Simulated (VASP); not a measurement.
Here is a VASP 6.6.1 calculation.

File POSCAR:

```
LaHg2
1.0
    5.1320410485     -0.0000000029      0.0000000000
   -2.5660205218      4.4444779227      0.0000000000
    0.0000000000      0.0000000000      3.6881651400
La Hg
1 2
Direct
    0.0000000000      0.0000000000      0.0000000000
    0.3333333333      0.6666666667      0.5000000000
    0.6666666667      0.3333333333      0.5000000000
```

The input INCAR.step1:

```
ALGO = Normal
EDIFF = 1E-4
ENCUT = 520
GGA = PE
ISMEAR = -1
LASPH = True
LCHARG = False
LREAL = False
LWAVE = True
NBANDS = 24
NELM = 60
PREC = Accurate
SIGMA = 0.1
```

INCAR.step2

```
ALGO = Normal
EDIFF = 1E-6
ENCUT = 520
ISIF = 2
ISMEAR = -1
ISTART = 1
LASPH = True
LCHARG = False
LMIXTAU = True
LREAL = False
LWAVE = False
METAGGA = R2SCAN
NBANDS = 24
NELM = 60
PREC = Accurate
SIGMA = 0.1
```

KPOINTS

```
k-points
0
Gamma
  8 8 9
```

Potentials or basis: VASP PAW PBE potentials, release 64 (La, Hg).

Command:

```bash
$ cat potpaw_PBE.64/La/POTCAR potpaw_PBE.64/Hg/POTCAR > POTCAR
$ cp INCAR.step1 INCAR
$ mpirun -np 1 vasp_std > vasp.out
$ cp INCAR.step2 INCAR
$ mpirun -np 1 vasp_std > vasp.out
```

(1) Estimate the band gap on the k mesh.

(2) Predict the pressure.

Answers

(1) zero (an odd number of electrons rules out a gap without spin polarisation).

(2) -3.0 GPa.

Caveat: the PAW data sets were made with another functional, which shifts forces and pressure a little; spin-orbit coupling is left out, which moves the levels of the heavy elements.

Cost: the r2SCAN single point behind this (3 atoms in its input) took 8.1 min of wall time on one MPI rank of Intel Xeon 8259CL. The host was shared with other jobs.
